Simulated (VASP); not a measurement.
# YSn3 (Pm-3m) in VASP: a series of runs

The runs below take YSn3 through electric field gradients, with PBEsol.

All numbers are computed with VASP 6.6.1; they aren't measurements. Logs are shortened: lines on timing, memory, paths and dates and some standing lists are left out, and cuts for length are marked.

## 1. The cell of the first run

Symmetry: Pm-3m, No. 221, cubic system. Conventional cell: a = 4.571 Å, b = 4.571 Å, c = 4.571 Å, α = 90.00°, β = 90.00°, γ = 90.00°. Within 4.3 Å of Y (site symmetry m-3m) lie 12 Sn at 3.23 Å. Within 4.3 Å of Sn (site symmetry 4/mmm) lie 4 Y at 3.23 Å and 8 Sn at 3.23 Å.

## 2. Electric field gradients, PBEsol (23.87 Å³/atom)

Contents of INCAR:

```
PREC     = Accurate       # precision mode
ENCUT    = 520            # plane-wave cutoff, eV
EDIFF    = 1E-8           # SCF threshold, eV
ISMEAR   = -1             # smearing method
SIGMA    = 0.05           # smearing width, eV
LREAL    = False          # projectors in reciprocal space
LASPH    = True           # aspherical terms in the spheres
NELM     = 100            # most SCF steps
ALGO     = Normal         # electronic algorithm
ISIF     = 2              # what is computed and relaxed
LWAVE    = False          # write WAVECAR
LCHARG   = False          # write CHGCAR
GGA      = PS             # functional
LEFG     = True         
NBANDS   = 34             # bands
```

Contents of KPOINTS:

```
regular mesh
0
Gamma
  8 8 8
```

Contents of POSCAR:

```
YSn3
1.0
    4.5707487833      0.0000000000      0.0000000000
    0.0000000000      4.5707487833      0.0000000000
    0.0000000000      0.0000000000      4.5707487833
Y Sn
1 3
Direct
    0.0000000000      0.0000000000      0.0000000000
    0.0000000000      0.5000000000      0.5000000000
    0.5000000000      0.0000000000      0.5000000000
    0.5000000000      0.5000000000      0.0000000000
```

Potentials or basis: VASP PAW PBE potentials, release 64 (Y_sv, Sn_d).

The run is started by

```console
$ cat potpaw_PBE.64/Y_sv/POTCAR potpaw_PBE.64/Sn_d/POTCAR > POTCAR
$ mpirun -np 1 vasp_std > vasp.out
```

OUTCAR:

```text
PREC = Accurate
   ENCUT = 520
   EDIFF = 1E-8
   ISMEAR = -1
   LREAL = False
   LASPH = True
   NELM = 100
   ISIF = 2
   GGA = PS

 ion  position               nearest neighbor table
   1  0.000  0.000  0.000-   2 3.23   3 3.23   4 3.23   2 3.23   3 3.23   2 3.23   4 3.23   2 3.23
                             3 3.23   4 3.23   3 3.23   4 3.23
   2  0.000  0.500  0.500-   1 3.23   3 3.23   4 3.23   1 3.23   4 3.23   1 3.23   3 3.23   1 3.23
                             3 3.23   4 3.23   4 3.23   3 3.23
   3  0.500  0.000  0.500-   1 3.23   2 3.23   4 3.23   1 3.23   4 3.23   2 3.23   4 3.23   4 3.23
                             1 3.23   2 3.23   1 3.23   2 3.23
   4  0.500  0.500  0.000-   1 3.23   2 3.23   3 3.23   2 3.23   3 3.23   1 3.23   3 3.23   3 3.23
                             1 3.23   2 3.23   2 3.23   1 3.23

  LATTYP: Found a simple cubic cell.
 ALAT       =     4.5707487833

  Lattice vectors:

 A1 = (   4.5707487833,   0.0000000000,   0.0000000000)
 A2 = (   0.0000000000,   4.5707487833,   0.0000000000)
 A3 = (   0.0000000000,   0.0000000000,   4.5707487833)

Analysis of symmetry for initial positions (statically):
=====================================================================
 Subroutine PRICEL returns:
 Original cell was already a primitive cell.

 Routine SETGRP: Setting up the symmetry group for a
 simple cubic supercell.

 Subroutine GETGRP returns: Found 48 space group operations
 (whereof 48 operations were pure point group operations)
 out of a pool of 48 trial point group operations.

The static configuration has the point symmetry O_h .

Analysis of symmetry for dynamics (positions and initial velocities):
=====================================================================
 Subroutine PRICEL returns:
 Original cell was already a primitive cell.

 Routine SETGRP: Setting up the symmetry group for a
 simple cubic supercell.

 Subroutine GETGRP returns: Found 48 space group operations
 (whereof 48 operations were pure point group operations)
 out of a pool of 48 trial point group operations.

The dynamic configuration has the point symmetry O_h .

 Subroutine INISYM returns: Found 48 space group operations
 (whereof 48 operations are pure point group operations),
 and found     1 'primitive' translations

----------------------------------------------------------------------------------------

                                     Primitive cell

  volume of cell :      95.4909

  direct lattice vectors                    reciprocal lattice vectors
     4.570748783  0.000000000  0.000000000     0.218782534  0.000000000  0.000000000
     0.000000000  4.570748783  0.000000000     0.000000000  0.218782534  0.000000000
     0.000000000  0.000000000  4.570748783     0.000000000  0.000000000  0.218782534

  length of vectors
     4.570748783  4.570748783  4.570748783     0.218782534  0.218782534  0.218782534

  position of ions in fractional coordinates (direct lattice)
     0.000000000  0.000000000  0.000000000
     0.000000000  0.500000000  0.500000000
     0.500000000  0.000000000  0.500000000
     0.500000000  0.500000000  0.000000000

  ion indices of the primitive-cell ions
   primitive index   ion index
                 1           1
                 2           2
                 3           3
                 4           4

----------------------------------------------------------------------------------------

 KPOINTS: regular mesh

Automatic generation of k-mesh.
 Grid dimensions read from file:
 generate k-points for:    8    8    8

 Generating k-lattice:

  Cartesian coordinates                     Fractional coordinates (reciprocal lattice)
     0.027347817  0.000000000  0.000000000     0.125000000  0.000000000  0.000000000
[... 46 lines left out ...]
   ions per type =               1   3
   NGX,Y,Z   is equivalent  to a cutoff of  13.09, 13.09, 13.09 a.u.
   NGXF,Y,Z  is equivalent  to a cutoff of  26.19, 26.19, 26.19 a.u.
 SYSTEM =  unknown system
   PREC   = accura    normal or accurate (medium, high low for compatibility)
   ISTART =      0    job   : 0-new  1-cont  2-samecut
   ICHARG =      2    charge: 1-file 2-atom 10-const
   ISPIN  =      1    spin polarized calculation?
   LNONCOLLINEAR =      F non collinear calculations
   LSORBIT =      F    spin-orbit coupling
   LASPH  =      T    aspherical Exc in radial PAW
   ENCUT  =  520.0 eV  38.22 Ry    6.18 a.u.   8.50  8.50  8.50*2*pi/ulx,y,z
   NELM   =    100;   NELMIN=  2; NELMDL= -5     # of ELM steps
   EDIFF  = 0.1E-07   stopping-criterion for ELM
   LREAL  =      F    real-space projection
   EDIFFG = 0.1E-06   stopping-criterion for IOM
   NSW    =      0    number of steps for IOM
   IBRION =     -1    ionic relax: 0-MD 1-quasi-New 2-CG
   NFREE  =      0    steps in history (QN), initial steepest desc. (CG)
   ISIF   =      2    stress and relaxation
   ISYM   =      2    0-nonsym 1-usesym 2-fastsym
   POTIM  = 0.5000    time-step for ionic-motion
   TEBEG  =    0.0;   TEEND  =   0.0 temperature during run
   PSTRESS=    0.0 pullay stress
   NELECT =      53.0000    total number of electrons
   NUPDOWN=      -1.0000    fix difference up-down
   EMIN   =  10.00;   EMAX   =-10.00  energy-range for DOS
   EFERMI =   0.00;   METHOD = LEGACY
   ISMEAR =    -1;   SIGMA  =   0.05  broadening in eV -4-tet -1-fermi 0-gaus
   EFERMI_NEDOS =   21; number of points for ismear=-14 and -15
   IALGO  =     38    algorithm
   IMIX   =      4    mixing-type and parameters
     AMIX     =   0.40;   BMIX     =  1.00
     AMIX_MAG =   1.60;   BMIX_MAG =  1.00
  volume/ion in A,a.u.               =      23.87       161.10
  Fermi-wavevector in a.u.,A,eV,Ry     =   1.345384  2.542406 24.627318  1.810057
  Thomas-Fermi vector in A             =   2.473301
   LORBIT       =      0    0 simple, 1 ext, 2 COOP (PROOUT), +10 PAW based schemes
   GGA     = PS    functional components
   LHFCALC =     F    Hartree Fock is set to
   AEXX    =    0.0000 exact exchange contribution
   IVDW    =     0    specifies the selected vdW correction
   LEPSILON=     F    determine dielectric tensor
   LRPA    =     F    only Hartree local field effects (RPA)
 non-spin polarized calculation
  energy-cutoff  :      520.00
  volume of cell :       95.49
 maximum number of plane-waves:      2612
 NGX is ok and might be reduce to    36
   NGX = 17   NGY = 17   NGZ = 17

 number of electron      53.0000045 magnetization

 Free energy of the ion-electron system (eV)
  ---------------------------------------------------
  ext. energy  EPLUGINS =         0.00000000
  ---------------------------------------------------
  free energy    TOTEN  =       -21.56388910 eV

  energy without entropy =      -21.54217162  energy(sigma->0) =      -21.55303036

 E-fermi :   8.6836     XC(G=0): -11.0598

 val. band max:        8.6829558048   @ k =   0.3750   0.2500   0.0000
 cond. band min:       8.7002446787   @ k =   0.2500   0.0000   0.0000
 fundamental gap:      0.0172888739
 Fermi energy:         8.6835747029

 k-point     1 :       0.0000    0.0000    0.0000
  band No.  band energies     occupation
      1     -34.3324      2.00000
      2     -14.4017      2.00000
      3     -14.4017      2.00000
      4     -14.4017      2.00000
      5     -12.9628      2.00000
      6     -12.9628      2.00000
[... 877 lines left out ...]
     33      12.4586      0.00000
     34      13.7530      0.00000

 [... further k-points ...]

------------------------ aborting loop because EDIFF is reached ----------------------------------------

  FORCE on cell =-STRESS in cart. coord.  units (eV):
  Direction    XX          YY          ZZ          XY          YZ          ZX
  --------------------------------------------------------------------------------------
  -------------------------------------------------------------------------------------
  Total        2.0425228      2.0425228      2.0425228     -0.0000000     -0.0000000     -0.0000000
  in kB       34.2701056     34.2701056     34.2701056     -0.0000000     -0.0000000     -0.0000000
  external PRESSURE =      34.2701056 kB  Pullay stress =       0.0000000 kB

 VOLUME and BASIS-vectors are now :
 -----------------------------------------------------------------------------
  energy-cutoff  :      520.00
  volume of cell :       95.49
      direct lattice vectors                 reciprocal lattice vectors
     4.570748783  0.000000000  0.000000000     0.218782534  0.000000000  0.000000000
     0.000000000  4.570748783  0.000000000     0.000000000  0.218782534  0.000000000
     0.000000000  0.000000000  4.570748783     0.000000000  0.000000000  0.218782534

 POSITION                                       TOTAL-FORCE (eV/Angst)
 -----------------------------------------------------------------------------------
      0.00000      0.00000      0.00000         0.000000      0.000000      0.000000
      0.00000      2.28537      2.28537         0.000000      0.000000      0.000000
      2.28537      0.00000      2.28537         0.000000      0.000000      0.000000
      2.28537      2.28537      0.00000         0.000000      0.000000      0.000000
 -----------------------------------------------------------------------------------
    total drift:                                0.000000      0.000000      0.000000

  FREE ENERGIE OF THE ION-ELECTRON SYSTEM (eV)
  ---------------------------------------------------
  free  energy   TOTEN  =       -21.5638891003 eV

  energy  without entropy=      -21.5421716174  energy(sigma->0) =      -21.55303036

 Electric field gradients (V/A^2)
---------------------------------------------------------------------
 ion       V_xx      V_yy      V_zz      V_xy      V_xz      V_yz
---------------------------------------------------------------------
   1       0.000     0.000     0.000    -0.000    -0.000    -0.000
   2     140.192   -70.096   -70.096    -0.000    -0.000    -0.000
   3     -70.096   140.192   -70.096     0.000    -0.000    -0.000
   4     -70.096   -70.096   140.192     0.000     0.000    -0.000
---------------------------------------------------------------------

 Electric field gradients after diagonalization (V/A^2)
 (convention: |V_zz| > |V_xx| > |V_yy|)
----------------------------------------------------------------------
 ion       V_xx      V_yy      V_zz     asymmetry (V_yy - V_xx)/ V_zz
----------------------------------------------------------------------
   1       0.000     0.000     0.000      -0.520
   2     -70.096   -70.096   140.192       0.000
   3     -70.096   -70.096   140.192       0.000
   4     -70.096   -70.096   140.192       0.000
----------------------------------------------------------------------

           NMR quadrupolar parameters

 Cq : quadrupolar parameter    Cq=e*Q*V_zz/h
 eta: asymmetry parameters     (V_yy - V_xx)/ V_zz
 Q  : nuclear electric quadrupole moment in mb (millibarn)
----------------------------------------------------------------------
 ion       Cq(MHz)       eta       Q (mb)
----------------------------------------------------------------------
   1       0.000      -0.520       1.000
   2       0.339       0.000       1.000
   3       0.339       0.000       1.000
   4       0.339       0.000       1.000
----------------------------------------------------------------------
```

Run time: 83 s. Hardware: 1 thread of AMD EPYC 9R45 (Zen 5), shared host; peak memory 0.24 GiB.

What came out:

| Quantity | Value |
| --- | --- |
| Free energy | -21.5639 eV |
| Pressure | 3.4 GPa |
| Band gap on the k mesh | zero (an odd number of electrons rules out a gap without spin polarisation) |
| Largest electric field gradient by atom | Y +0.0; Sn +140.2 V/Å² |

Electric field gradients, principal values (V/Å²):
```csv
atom,least,middle,greatest (by size)
1 Y,0.000,0.000,0.000
2 Sn,-70.096,-70.096,140.192
3 Sn,-70.096,-70.096,140.192
4 Sn,-70.096,-70.096,140.192
```

Caveat: the cell stands under pressure; without QUAD_EFG the Cq values of the log hold for a quadrupole moment of 1 mb, not for the nuclei; the PAW data sets were made with another functional, which shifts forces and pressure a little; spin-orbit coupling is left out, which moves the levels of the heavy elements.

## 3. Electric field gradients, PBEsol (23.87 Å³/atom)

Contents of INCAR:

```
SYSTEM = YSn3
PREC = Accurate ; ENCUT = 520
EDIFF = 1E-8 ; ISMEAR = -1
SIGMA = 0.05 ; LREAL = .FALSE.
LASPH = .TRUE. ; NELM = 100
ALGO = Normal ; ISIF = 2
LWAVE = .FALSE. ; LCHARG = .FALSE.
GGA = PS ; LEFG = .TRUE.
NBANDS = 34
```

Contents of KPOINTS:

```
regular mesh
0
G
  8 8 8
  0 0 0
```

POSCAR is that of step 2.

Potentials or basis: VASP PAW PBE potentials, release 64 (Y_sv, Sn_d).

The run is started by

```console
$ cat potpaw_PBE.64/Y_sv/POTCAR potpaw_PBE.64/Sn_d/POTCAR > POTCAR
$ mpirun -np 1 vasp_std > vasp.out
```

OUTCAR:

```text
SYSTEM = YSn3
   PREC = Accurate
   ENCUT = 520
   EDIFF = 1E-8
   ISMEAR = -1
   LREAL = .FALSE.
   LASPH = .TRUE.
   NELM = 100
   ISIF = 2
   GGA = PS

 ion  position               nearest neighbor table
   1  0.000  0.000  0.000-   2 3.23   3 3.23   4 3.23   2 3.23   3 3.23   2 3.23   4 3.23   2 3.23
                             3 3.23   4 3.23   3 3.23   4 3.23
   2  0.000  0.500  0.500-   1 3.23   3 3.23   4 3.23   1 3.23   4 3.23   1 3.23   3 3.23   1 3.23
                             3 3.23   4 3.23   4 3.23   3 3.23
   3  0.500  0.000  0.500-   1 3.23   2 3.23   4 3.23   1 3.23   4 3.23   2 3.23   4 3.23   4 3.23
                             1 3.23   2 3.23   1 3.23   2 3.23
   4  0.500  0.500  0.000-   1 3.23   2 3.23   3 3.23   2 3.23   3 3.23   1 3.23   3 3.23   3 3.23
                             1 3.23   2 3.23   2 3.23   1 3.23

  LATTYP: Found a simple cubic cell.
 ALAT       =     4.5707487833

  Lattice vectors:

 A1 = (   4.5707487833,   0.0000000000,   0.0000000000)
 A2 = (   0.0000000000,   4.5707487833,   0.0000000000)
 A3 = (   0.0000000000,   0.0000000000,   4.5707487833)

Analysis of symmetry for initial positions (statically):
=====================================================================
 Subroutine PRICEL returns:
 Original cell was already a primitive cell.

 Routine SETGRP: Setting up the symmetry group for a
 simple cubic supercell.

 Subroutine GETGRP returns: Found 48 space group operations
 (whereof 48 operations were pure point group operations)
 out of a pool of 48 trial point group operations.

The static configuration has the point symmetry O_h .

Analysis of symmetry for dynamics (positions and initial velocities):
[... 1064 lines left out ...]
  --------------------------------------------------------------------------------------
  -------------------------------------------------------------------------------------
  Total        2.0425228      2.0425228      2.0425228     -0.0000000     -0.0000000     -0.0000000
  in kB       34.2701056     34.2701056     34.2701056     -0.0000000     -0.0000000     -0.0000000
  external PRESSURE =      34.2701056 kB  Pullay stress =       0.0000000 kB

 VOLUME and BASIS-vectors are now :
 -----------------------------------------------------------------------------
  energy-cutoff  :      520.00
  volume of cell :       95.49
      direct lattice vectors                 reciprocal lattice vectors
     4.570748783  0.000000000  0.000000000     0.218782534  0.000000000  0.000000000
     0.000000000  4.570748783  0.000000000     0.000000000  0.218782534  0.000000000
     0.000000000  0.000000000  4.570748783     0.000000000  0.000000000  0.218782534

 POSITION                                       TOTAL-FORCE (eV/Angst)
 -----------------------------------------------------------------------------------
      0.00000      0.00000      0.00000         0.000000      0.000000      0.000000
      0.00000      2.28537      2.28537         0.000000      0.000000      0.000000
      2.28537      0.00000      2.28537         0.000000      0.000000      0.000000
      2.28537      2.28537      0.00000         0.000000      0.000000      0.000000
 -----------------------------------------------------------------------------------
    total drift:                                0.000000      0.000000      0.000000

  FREE ENERGIE OF THE ION-ELECTRON SYSTEM (eV)
  ---------------------------------------------------
  free  energy   TOTEN  =       -21.5638891003 eV

  energy  without entropy=      -21.5421716174  energy(sigma->0) =      -21.55303036

 Electric field gradients (V/A^2)
---------------------------------------------------------------------
 ion       V_xx      V_yy      V_zz      V_xy      V_xz      V_yz
---------------------------------------------------------------------
   1       0.000     0.000     0.000    -0.000    -0.000    -0.000
   2     140.192   -70.096   -70.096    -0.000    -0.000    -0.000
   3     -70.096   140.192   -70.096     0.000    -0.000    -0.000
   4     -70.096   -70.096   140.192     0.000     0.000    -0.000
---------------------------------------------------------------------

 Electric field gradients after diagonalization (V/A^2)
 (convention: |V_zz| > |V_xx| > |V_yy|)
----------------------------------------------------------------------
 ion       V_xx      V_yy      V_zz     asymmetry (V_yy - V_xx)/ V_zz
----------------------------------------------------------------------
   1       0.000     0.000     0.000      -0.520
   2     -70.096   -70.096   140.192       0.000
   3     -70.096   -70.096   140.192       0.000
   4     -70.096   -70.096   140.192       0.000
----------------------------------------------------------------------

           NMR quadrupolar parameters

 Cq : quadrupolar parameter    Cq=e*Q*V_zz/h
 eta: asymmetry parameters     (V_yy - V_xx)/ V_zz
 Q  : nuclear electric quadrupole moment in mb (millibarn)
----------------------------------------------------------------------
 ion       Cq(MHz)       eta       Q (mb)
----------------------------------------------------------------------
   1       0.000      -0.520       1.000
   2       0.339       0.000       1.000
   3       0.339       0.000       1.000
   4       0.339       0.000       1.000
----------------------------------------------------------------------
```

Run time: 89 s. Hardware: 1 thread of AMD EPYC 9R45 (Zen 5), shared host; peak memory 0.24 GiB.

What came out:

```yaml
Free_energy: -21.5639 eV
Pressure: 3.4 GPa
Band_gap_on_the_k_mesh: zero (an odd number of electrons rules out a gap without spin polarisation)
Largest_electric_field_gradient_by_atom: Y +0.0; Sn +140.2 V/Å²
```

Electric field gradients, principal values (V/Å²):
```csv
atom,least,middle,greatest (by size)
1 Y,0.000,0.000,0.000
2 Sn,-70.096,-70.096,140.192
3 Sn,-70.096,-70.096,140.192
4 Sn,-70.096,-70.096,140.192
```

Caveat: the cell stands under pressure; without QUAD_EFG the Cq values of the log hold for a quadrupole moment of 1 mb, not for the nuclei; the PAW data sets were made with another functional, which shifts forces and pressure a little; spin-orbit coupling is left out, which moves the levels of the heavy elements.

[end of part 1 of 3]

The gap in the log of VASP goes by the Fermi energy; the results here count the filled bands.